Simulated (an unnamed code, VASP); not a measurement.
# CsAu in two plane-wave programs

One calculation is typed for both programs; each brings its own data sets and cutoff. How far apart do they land? The cell is taken from a series of VASP runs on this material, whose earlier steps may have relaxed, scaled or displaced it; both programs get it as it stands.

Calculated with the unnamed code; plane waves, with VASP 6.6.1 beside it; relaxation of cell and atoms at PBEsol.

## Step 1: Set-up

It takes space group Pm-3m (No. 221, cubic). The conventional cell has a = 4.167 Å, b = 4.167 Å, c = 4.167 Å, α = 90.00°, β = 90.00°, γ = 90.00°. Au has 8 Cs at 3.61 Å nearest. Nearest to Cs lie 8 Au at 3.61 Å. Farther neighbours are not listed.

## Step 2: VASP: relaxation of cell and atoms, PBEsol

The relaxed volume is the usual yardstick between codes: its relative difference is about their pressure difference at one cell divided by the bulk modulus.

Lines of VASP's logs that name or quote its potential files are left out.

INCAR

```
SYSTEM = CsAu
PREC = Accurate
ENCUT = 450
EDIFF = 1E-06
NELM = 100
ISMEAR = 1
SIGMA = 0.15
LREAL = .FALSE.
ALGO = Normal
GGA = PS
NBANDS = 16
LASPH = .TRUE.
LORBIT = 11
LWAVE = .FALSE.
LCHARG = .FALSE.
KPAR = 4
IBRION = 2
NSW = 50
ISIF = 3
EDIFFG = -0.006
```

POSCAR

```
CsAu
1.0
    4.1673640147      0.0000000000      0.0000000000
    0.0000000000      4.1673640147      0.0000000000
    0.0000000000      0.0000000000      4.1673640147
Au Cs
1 1
Direct
    0.0000000000      0.0000000000      0.0000000000
    0.5000000000      0.5000000000      0.5000000000
```

KPOINTS

```
Automatic mesh
0
Gamma
10 10 10
0 0 0
```

PAW data sets: Au and Cs_sv (PBE family, release 64).

Started as:

```console
mpirun -np 4 vasp_std
```

Numbers of over 12 decimals in the logs are rounded to 6 here.

Log:

```text
[banner, memory and clock lines left out]
running    4 mpi-ranks, on    1 nodes
 distrk:  each k-point on    1 cores,    4 groups
 distr:  one band on    1 cores,    1 groups

 POSCAR found type information on POSCAR AuCs
 POSCAR found :  2 types and       2 ions
|                                                                             |
|               ----> ADVICE to this user running VASP <----                  |
|                                                                             |
|     You enforced a specific xc type in the INCAR file but a different       |
|     [... a line on the potential file left out ...]
|     I HOPE YOU KNOW WHAT YOU ARE DOING!                                     |
|                                                                             |

 LDA part: xc-table for (Slater+PW92), standard interpolation
 POSCAR, INCAR and KPOINTS ok, starting setup
 FFT: planning ... GRIDC
 FFT: planning ... GRID_SOFT
 FFT: planning ... GRID
 WAVECAR not read
 entering main loop
       N       E                     dE             d eps       ncg     rms          rms(c)
DAV:   1     0.101891138589E+03    0.10189E+03   -0.82038E+03  1856   0.945E+02
DAV:   2    -0.743805907812E+00   -0.10263E+03   -0.97573E+02  2384   0.192E+02
DAV:   3    -0.531389499799E+01   -0.45701E+01   -0.45628E+01  2184   0.420E+01
DAV:   4    -0.534578156244E+01   -0.31887E-01   -0.31885E-01  2256   0.383E+00
DAV:   5    -0.534605122090E+01   -0.26966E-03   -0.26966E-03  2240   0.346E-01    0.257E+00
DAV:   6    -0.523715558575E+01    0.10890E+00   -0.27894E-01  1928   0.375E+00    0.875E-01
DAV:   7    -0.521475793298E+01    0.22398E-01   -0.22444E-02  2184   0.972E-01    0.467E-01
DAV:   8    -0.521014444259E+01    0.46135E-02   -0.13882E-02  2128   0.795E-01    0.177E-01
DAV:   9    -0.521031057120E+01   -0.16613E-03   -0.95162E-04  2024   0.189E-01    0.159E-02
DAV:  10    -0.521031641689E+01   -0.58457E-05   -0.13738E-05  2320   0.240E-02    0.974E-03
DAV:  11    -0.521031943119E+01   -0.30143E-05   -0.52410E-06  2160   0.151E-02    0.141E-03
DAV:  12    -0.521031965596E+01   -0.22478E-06   -0.37927E-07  1384   0.365E-03
   1 F= -.52103197E+01 E0= -.52103226E+01  d E =-.521032E+01
 curvature:   0.00 expect dE= 0.000E+00 dE for cont linesearch  0.000E+00
 trial: gam= 0.00000 g(F)=  0.000E+00 g(S)=  0.682E-05 ort = 0.000E+00 (trialstep = 0.100E+01)
 search vector abs. value=  0.682E-05
 reached required accuracy - stopping structural energy minimisation
```

From OUTCAR (step 2):

```text
ion  position               nearest neighbor table
   1  0.000  0.000  0.000-
   2  0.500  0.500  0.500-

  LATTYP: Found a simple cubic cell.
 ALAT       =     4.1673640147

 Subroutine GETGRP returns: Found 48 space group operations
 (whereof 48 operations were pure point group operations)

The static configuration has the point symmetry O_h .

 Found     56 irreducible k-points:

   k-points           NKPTS =     56   k-points in BZ     NKDIM =     56   number of bands    NBANDS=     16

   dimension x,y,z NGX =    30 NGY =   30 NGZ =   30
   dimension x,y,z NGXF=    60 NGYF=   60 NGZF=   60

   ENCUT  =  450.0 eV  33.07 Ry    5.75 a.u.   7.21  7.21  7.21*2*pi/ulx,y,z

   NELECT =      20.0000    total number of electrons

 k-points in reciprocal lattice and weights: Automatic mesh
   0.00000000  0.00000000  0.00000000       0.001
   0.10000000  0.00000000  0.00000000       0.006
   0.20000000  0.00000000  0.00000000       0.006
   0.30000000  0.00000000  0.00000000       0.006
   0.40000000  0.00000000  0.00000000       0.006
   0.50000000  0.00000000  0.00000000       0.003
   0.10000000  0.10000000  0.00000000       0.012
   0.20000000  0.10000000  0.00000000       0.024
   0.30000000  0.10000000  0.00000000       0.024
[...]
0.50000000  0.50000000  0.40000000       0.006
   0.50000000  0.50000000  0.50000000       0.001

 average (electrostatic) potential at core
       1 -69.3219       2 -48.4828

 E-fermi :   2.4474

 k-point     1 :       0.0000    0.0000    0.0000
  band No.  band energies     occupation
    ...
      6      -0.4294      2.00000
      7      -0.4294      2.00000
      8       0.0564      2.00000
      9       0.0564      2.00000
     10       0.0564      2.00000
     11       6.2625      0.00000
     12       6.2625      0.00000
     13       9.0642      0.00000
     14       9.0642      0.00000
     15       9.0642      0.00000
    ...

 k-point     2 :       0.1000    0.0000    0.0000
  band No.  band energies     occupation
    ...
      6      -0.4180      2.00000
      7      -0.3785      2.00000
      8       0.0598      2.00000
      9       0.0598      2.00000
     10       0.0603      2.00000
     11       6.2427      0.00000
     12       6.2552      0.00000
     13       8.6198      0.00000
     14       8.6428      0.00000
     15       8.6428      0.00000
    ...

 k-point     3 :       0.2000    0.0000    0.0000
  band No.  band energies     occupation
    ...
      6      -0.3720      2.00000
      7      -0.2432      2.00000
      8       0.0696      2.00000
      9       0.0696      2.00000
     10       0.0704      2.00000
     11       5.7781      0.00000
     12       6.2351      0.00000
     13       7.9217      0.00000
     14       7.9217      0.00000
     15       8.4684      0.00000
    ...

  Total        0.0097059      0.0097059      0.0097059     -0.0000000      0.0000000     -0.0000000
  in kB        0.2148633      0.2148633      0.2148633     -0.0000000      0.0000000     -0.0000000
  external PRESSURE =       0.2148633 kB  Pullay stress =       0.0000000 kB

  energy-cutoff  :      450.00
  volume of cell :       72.37
      direct lattice vectors                 reciprocal lattice vectors
     4.167364015  0.000000000  0.000000000     0.239959839  0.000000000  0.000000000
     0.000000000  4.167364015  0.000000000     0.000000000  0.239959839  0.000000000
     0.000000000  0.000000000  4.167364015     0.000000000  0.000000000  0.239959839

 POSITION                                       TOTAL-FORCE (eV/Angst)
 -----------------------------------------------------------------------------------
      0.00000      0.00000      0.00000         0.000000      0.000000      0.000000
      2.08368      2.08368      2.08368         0.000000      0.000000      0.000000
 -----------------------------------------------------------------------------------
    total drift:                                0.000000     -0.000000     -0.000000

  FREE ENERGIE OF THE ION-ELECTRON SYSTEM (eV)
  ---------------------------------------------------
  free  energy   TOTEN  =        -5.2103196560 eV

  energy  without entropy=       -5.2103283673  energy(sigma->0) =       -5.21032256

 reached required accuracy - stopping structural energy minimisation

 total charge
# of ion       s       p       d       tot
------------------------------------------
    1        0.823   0.023   8.805   9.651
    2        1.854   4.654   0.058   6.565
--------------------------------------------------
tot          2.677   4.676   8.863  16.216

[... 3 further parts left out ...]
```

Methfessel-Paxton smearing is not meant for a cell with a gap.

## Step 3: unnamed code: relaxation of cell and atoms, PBEsol

The unnamed code runs on its default PAW (the set named soft_2) files.

The same cell, functional, mesh and smearing now go to the unnamed code, which takes its cutoff from its data sets.

input.yaml

```yaml
crystal:
  lattice:
    - [4.1673640147, 0.0, 0.0]
    - [0.0, 4.1673640147, 0.0]
    - [0.0, 0.0, 4.1673640147]
  atoms:
    - { symbol: Au, position: [0.0, 0.0, 0.0] }
    - { symbol: Cs, position: [0.5, 0.5, 0.5] }
hamiltonian:
  xc: pbesol
  pseudopotentials: { kind: paw }
kpoints:
  mp_grid: { grid: [10, 10, 10] }
scf:
  occupations: { method: methfessel_paxton, width: 0.15 }
relax:
  f_tol: 0.01
  max_steps: 60
  cell: { stress_tol: 0.05 }
output:
  forces: true
  stress: true
  write_density: true
  write_potential: true
  elf: true
  volumetric_format: npy
```

Started as:

```console
dft run input.yaml --threads 4 --pin off --max-ram 9216MiB --backend cpu --events-out ev --progress --plain --runs-dir out
```

Log:

```text
Engine: dft, x86_64-unknown-linux-gnu
Pseudopotentials: kind: paw
Pseudopotential: Au, paw, valence charge 19, recommended cutoff 420 eV (normal), Au.paw
Pseudopotential: Cs, paw, valence charge 9, recommended cutoff 420 eV (normal), Cs.paw
Functional definition: PBEsol
  exchange = pbesol_x
  correlation = pbesol_c
Crystal: 2 atoms, lattice volume = 72.374 Å³
Basis set: ecut = 420 eV, 1365 PW (Γ), exchange–correlation on 60×60×60 points (8 copies of the dense FFT grid, shifted against one another)
Bands: 18, of which v1, the nominal top of the filled ones, is band 14 counted from 1 (13 counted from 0)
Symmetry: 48 space group operations
Space group: Pm-3m (ITA 221), of the structure as read, at distance tolerance 4.2e-5 Å
k-points: 56 of 1000
Non-local potential: Au, projectors of the file, l = 0: 3, l = 1: 2, l = 2: 2, l = 3: 1
Non-local potential: Cs, projectors of the file, l = 0: 3, l = 1: 2, l = 2: 2, l = 3: 2
PAW form: soft (Blöchl's): semilocal exchange-correlation on the pseudo side does not see the compensation charge
PAW frozen core: Au, regenerated for the run's functional, and the local potential with it (the file was generated under x = pbe(κ = 0.804, μ = 0.219515), c = pbe(β = 0.066725))
PAW frozen core: Cs, regenerated for the run's functional, and the local potential with it (the file was generated under x = pbe(κ = 0.804, μ = 0.219515), c = pbe(β = 0.066725))
PAW one-centre angular grid: Au, 590 points (default); XC on 64 Gauss nodes
PAW one-centre angular grid: Cs, 194 points (default); XC on 64 Gauss nodes
Initial density: superposition of atomic densities (neutral atoms: chi_scale 0, normalization atom), corrected by the library's trained network
Initial wavefunctions: pseudopotential atomic-orbital guess
Functional: x = pbesol(κ = 0.804, μ = 0.123457), c = pbesol(β = 0.046)
SCF iter   1: F=—  HF=-18593.235260 eV  |F-HF|=—  |Δ(HF+E_count)|=         —  Δρ=2.03e-3  dr2=4.17e-3  ethr=1.77e-3  ⟨swp⟩=5.2  Hψ=4827  notcnv=0
preconditioner: auto → Resta (q_TF=auto, 2.329 Å⁻¹)  ε∞=6.0  [insulator: Δε(μ)=0.789 eV  Ē_g=8.244 eV  σ=0.150 eV  W_gap=1.00  n_scr=18 (ndim 8)  ℏωp=18.5 eV  f_vac=0.000  D(μ)=-0.00/eV (n_scr^D=0)  ε∞_Penn≈6.0]
SCF iter   2: F=—  HF=-18593.235564 eV  |F-HF|=—  |Δ(HF+E_count)|=   3.04e-4  S|Δr|=    0.00e0  Δρ=9.79e-4  dr2=8.27e-4  ethr=1.49e-5  ⟨swp⟩=2.2  Hψ=1944  notcnv=0
SCF iter   3: F=—  HF=-18593.235591 eV  |F-HF|=—  |Δ(HF+E_count)|=   2.78e-5  S|Δr|=    0.00e0  Δρ=3.20e-4  dr2=9.54e-5  ethr=2.95e-6  ⟨swp⟩=2.2  Hψ=1573  notcnv=0
SCF iter   4: F=—  HF=-18593.235632 eV  |F-HF|=—  |Δ(HF+E_count)|=   4.03e-5  S|Δr|=    0.00e0  Δρ=6.96e-5  dr2=3.04e-6  ethr=3.41e-7  ⟨swp⟩=2.0  Hψ=1537  notcnv=0
SCF iter   5: F=—  HF=-18593.235636 eV  |F-HF|=—  |Δ(HF+E_count)|=   4.50e-6  S|Δr|=    0.00e0  Δρ=1.65e-5  dr2=2.18e-7  ethr=1.08e-8  ⟨swp⟩=2.0  Hψ=1554  notcnv=0
SCF iter   6: F=-18593.235636 eV  HF=-18593.235636 eV  |F-HF|=3.19e-8  |Δ(HF+E_count)|=   1.33e-7  S|Δr|=    0.00e0  Δρ=7.08e-6  dr2=4.40e-8  ethr=3.57e-10  ⟨swp⟩=8.5  Hψ=5986  notcnv=0
SCF 1 converged in 6 iterations: F = -18593.235636 eV  dr2 = 4.40e-8
  greatest PAW one-centre occupation: 1.001 electrons in one spin orbital (limit 2), on the Au atom at site 0 (counted from 0), in its partial waves of l = 0
relax step   1: F+E_penalty+E_count = -18593.23563630 eV  Δ(F+E_penalty+E_count) = +0.000e0 eV  max|allowed force component| = 2.104e-29 eV/Å  Δτ_max = 0.0000 Å  P = -0.062 GPa  Ω = 72.374 Å³  (6 SCF iters, dr2 threshold 1.00e-7 eV, accepted)
[...]
relax step   2: F+E_penalty+E_count = -18593.23567914 eV  Δ(F+E_penalty+E_count) = -4.284e-5 eV  max|allowed force component| = 5.095e-31 eV/Å  Δτ_max = 0.0000 Å  P = -0.038 GPa  Ω = 72.259 Å³  energy of the carried Pulay correction = +6.939e-6 eV  (5 SCF iters, dr2 threshold 9.56e-9 eV, accepted)
[...]
relax step   3: F+E_penalty+E_count = -18593.23567463 eV  Δ(F+E_penalty+E_count) = +4.511e-6 eV  max|allowed force component| = 3.484e-30 eV/Å  Δτ_max = 0.0000 Å  P = -0.038 GPa  Ω = 72.259 Å³  stress off target by 3.81e-2 GPa  SCF on the basis re-selected at this cell (its energy is not comparable with the rows above)  (6 SCF iters)
basis re-selected at this cell: Δ(F+E_penalty+E_count) = +4.511e-6 eV, ΔP = -0.000 GPa vs the last step (what re-selecting the basis moved, of the pressure what is left beyond the Pulay correction that the steps carried, after the strain that the cell walked since its last selection, with what the two solves' SCF thresholds leave and, on support functions, any second-order correction that the steps lacked; it is no m [...]
SCF converged after 6 iterations
Stability not checked: this state was not tested for a lower state beside it, because cold or Methfessel-Paxton smearing, or corrected tetrahedra, fill the levels in a way that the test cannot read (fill_not_monotonic; see scf.lower_state_search)
Free energy (F): -18593.235675 eV
Harris-Foulkes:  -18593.235675 eV  (|F-HF|=3.64e-12)
Internal energy: -18593.235676 eV  (E = F + TS)
E sigma→0 (E₀):  -18593.235675 eV
Entropy (-TS):   0.000002 eV (0.001 meV/atom)
Fermi energy:    8.136661 eV
Step filling:    the computed levels leave a gap of 0.7923 eV = 5.3 smearing widths at the electron count; against every level under it full and every level over it empty, smearing changes F+E_penalty+E_count by +1.19e-4 meV and its σ→0 estimate by -3.18e-4 meV
--- Per-component energies (eV) ---
  E_band       = -440.038251
  E_kinetic    = 751.393332
  E_local      = -3212.560054  (includes V_loc(G=0)·N_el)
  E_nonlocal   = 108.005944
  E_hartree    = 1351.199891
  E_xc         = -399.595022
  E_vxc        = -401.075786  (∫ρ·V_xc dr)
  E_paw        = -14550.252804  (= ΣΔE_a)
  E_vpaw       = -388.202709  (= ΣTr[D̂ρ^β])
  E_aug_tail   = 0.001365  (compensation charges beyond the density's cutoff)
  E_ewald      = -2641.881967
  E_core_change = 0.453639  (= ΣΔE_core)
  E_smearing   = 0.000002  (= −TS)
  E_closure    = 0.000000  (closes the sum)
  Σ components = -18593.235675   (vs F -18593.235675, Δ=0.00e0)
--- Forces (eV/Å), atoms counted from 1 ---
  atom   1  Au    -0.00000000    -0.00000000    -0.00000000
  atom   2  Cs     0.00000000    -0.00000000     0.00000000
  max |Σ_I F_I| component: 5.65e-30 eV/Å
--- Stress (GPa, compression-positive) ---
       -0.038102      -0.000000       0.000000
       -0.000000      -0.038102      -0.000000
        0.000000      -0.000000      -0.038102
  P = ⅓ Tr σ = -0.0381 GPa (-0.381 kbar)
--- Band table (eV; the first three rows and the last of 56) ---
  k-point 0: bands = [... 10 lower, 5.0225, 5.5102, 5.5102, 5.5102, 11.7307, 11.7307, 14.3948, 14.3948]
  k-point 1: bands = [... 10 lower, 5.0736, 5.5134, 5.5134, 5.5136, 11.7105, 11.7232, 13.9712, 14.0194]
  k-point 2: bands = [... 10 lower, 5.2092, 5.5226, 5.5227, 5.5227, 11.2402, 11.7027, 13.3423, 13.3423]
  k-point 55: bands = [... 10 lower, 5.5780, 5.7767, 5.7767, 7.7577, 9.0938, 9.0938, 9.0938, 17.1050]
--- Relaxed structure (2 steps of the walk, 2 accepted, 1 SCFs on fresh bases) ---
  F+E_penalty+E_count = -18593.23567463 eV   max|allowed force component| = 3.484e-30 eV/Å   (the final SCF, on the basis selected at the relaxed cell)
  cell:  # Å, volume = 72.2589 Å³
    - [4.165149, 0, 0]
    - [0, 4.165149, 0.0]
    - [0, 0.0, 4.165149]
  atoms:
    - { symbol: Au, position: [0, 0, 0.0] }
    - { symbol: Cs, position: [0.500000, 0.500000, 0.500000] }
```

Run time: 1.2 s. Hardware: 4 threads of AMD EPYC 9B45 (Zen 5), shared host; peak memory 0.49 GiB; 4.1 s of CPU time.

## Step 4: Differences

Known differences besides the potentials themselves: both relaxations stop at a tolerance, which leaves soft axes loose, and VASP keeps its plane-wave basis; the data sets hold 28 valence electrons in the unnamed code (default PAW (the set named soft_2) files) and 20 in VASP; the cutoff is 420 eV in the unnamed code and 450 eV in VASP; the unnamed code makes its cores anew for this functional, VASP keeps those of its PBE data sets; the unnamed code adds a Pulay correction to the stress that steers its cell, VASP none. Total energies have different zeros and are not compared.

The two programs side by side:

```
                                         quantity  unnamed  VASP  difference
                                      volume (Å³)   72.26  72.37     -0.16 %
edge a after relaxation, in the typed setting (Å)   4.165  4.167     -0.06 %
```

The walks stopped with -0.04 GPa left in the unnamed code and 0.02 GPa in VASP; each walk ends within a tolerance, so the volume difference is uncertain by about these residues over the bulk modulus, most in soft cells.

## Step 5: Summary of results

```
difference in volume (relaxation of cell and atoms, PBEsol) : -0.16 %
```

**Reading.** The difference in volume is -0.16 % (relaxation of cell and atoms, PBEsol), within the 1.2 % picked in this series as the mark of a large difference, as far as the stopping tolerances let one tell. How closely two codes agree says nothing of how well the functional describes the real material.

[Lines on the potential files, build, host, timing and source positions are cut from VASP's logs without a mark.]

[Logs are printed without paths, hosts, clocks, repeated set-up lines and the standing remarks that a program may print on its own settings, such as how far it seeks lower states.]

[Hosts, paths, dates, database ids (printed as entryN), source tags and the programs' standing remarks are cut or masked in the printed files.]
